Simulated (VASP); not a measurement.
A run of VASP 6.6.1:

File INCAR:

```
SYSTEM = IrRu
PREC = Accurate ; ENCUT = 520
EDIFF = 1E-6 ; ISMEAR = 0
SIGMA = 0.1 ; LREAL = .False.
LASPH = .True. ; NELM = 100
ALGO = Normal ; ISIF = 2
LWAVE = .False. ; LCHARG = .False.
GGA = PS ; NBANDS = 18
```

KPOINTS

```
Automatic mesh
0
Gamma
  9 9 9
  0 0 0
```

File POSCAR:

```
IrRu
1.0
    1.3481429083      0.7783506710      4.4257826307
   -1.3481429083      0.7783506710      4.4257826307
    0.0000000000     -1.5567013420      4.4257826307
Ru Ir
1 1
Direct
    0.5000000000      0.5000000000      0.5000000000
    0.0000000000      0.0000000000      0.0000000000
```

Potentials or basis: VASP PAW PBE potentials, release 64 (Ru_pv, Ir).

The run is started by

```console
$ cat potpaw_PBE.64/Ru_pv/POTCAR potpaw_PBE.64/Ir/POTCAR > POTCAR
$ mpirun -np 1 vasp_std > vasp.out
```

Hardware: 1 thread of Intel(R) Xeon(R) Platinum 8488C (Sapphire Rapids), with other jobs on the host.

How long does it take, and how much memory?

Wall time 71 s on 1 thread of Intel(R) Xeon(R) Platinum 8488C (Sapphire Rapids) (shared host), peak memory 0.24 GiB. Counts: scf iterations 14, k points 85.
